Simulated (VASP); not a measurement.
# VASP inputs for CaBr₂ (database structure)

INCAR

```
PREC = Accurate
ENCUT = 520
ISIF = 2
GGA = PE
LCHARG = .FALSE.
LWAVE = .FALSE.
NELM = 120
IBRION = -1
NBANDS = 33
NSW = 0
EDIFF = 1E-7
SIGMA = 0.02
ISMEAR = -1
LASPH = .TRUE.
LREAL = .FALSE.
```

KPOINTS

```
KPOINTS created by Atomic Simulation Environment
0
Gamma
4 4 6
0 0 0
```

KPOINTS_OPT

```
special points
6
Reciprocal
0.0000000000 0.0000000000 0.0000000000 1
0.0000000000 0.5000000000 0.0000000000 1
0.5000000000 0.5000000000 0.0000000000 1
0.0000000000 0.0000000000 0.5000000000 1
0.0000000000 0.5000000000 0.5000000000 1
0.5000000000 0.5000000000 0.5000000000 1
```

POSCAR

```
Ca Br
 1.0000000000000000
     6.8104035516303307    0.0000000000000000    0.0000000000000000
    -0.0000000000000000    6.8104035516303307    0.0000000000000000
     0.0000000000000000    0.0000000000000000    4.3585333986566521
 Ca  Br
   2   4
Cartesian
 -0.0000000000000000 -0.0000000000000000  0.0000000000000000
  3.4052017758151654  3.4052017758151654  2.1792666993283261
  5.4611880166022049  1.3492155350281272  2.1792666993283261
  4.7544173108432934  4.7544173108432934  0.0000000000000000
  2.0559862407870386  2.0559862407870386  0.0000000000000000
  1.3492155350281272  5.4611880166022049  2.1792666993283261
```

VASP ran with the recommended PBE PAW datasets (48 valence electrons in the cell).

Problem. What does this run give?

Solution. gap between bands v and c 4.44 eV; least direct gap 4.44 eV; pressure 0.8 GPa.

Band v is the last that the valence electrons fill when counted band by band, and c is the next. Levels in eV from the top of v:

| point | v−1 | v | c | c+1 |
| --- | --- | --- | --- | --- |
| Γ | -0.27 | 0.00 | 4.44 | 4.57 |
| X | -0.35 | -0.35 | 4.85 | 4.85 |
| M | -0.72 | -0.72 | 4.71 | 4.71 |
| Z | -0.74 | -0.74 | 5.45 | 5.45 |
| R | -0.56 | -0.56 | 4.77 | 4.77 |
| A | -0.40 | -0.40 | 5.26 | 5.26 |

Timing: the PBE single point behind this (6 atoms in its input) took 2.5 min on one MPI rank of Intel Xeon Platinum 8488C. The command was `mpirun -np 1 vasp_std`. The host was shared with other jobs, which can slow a run.
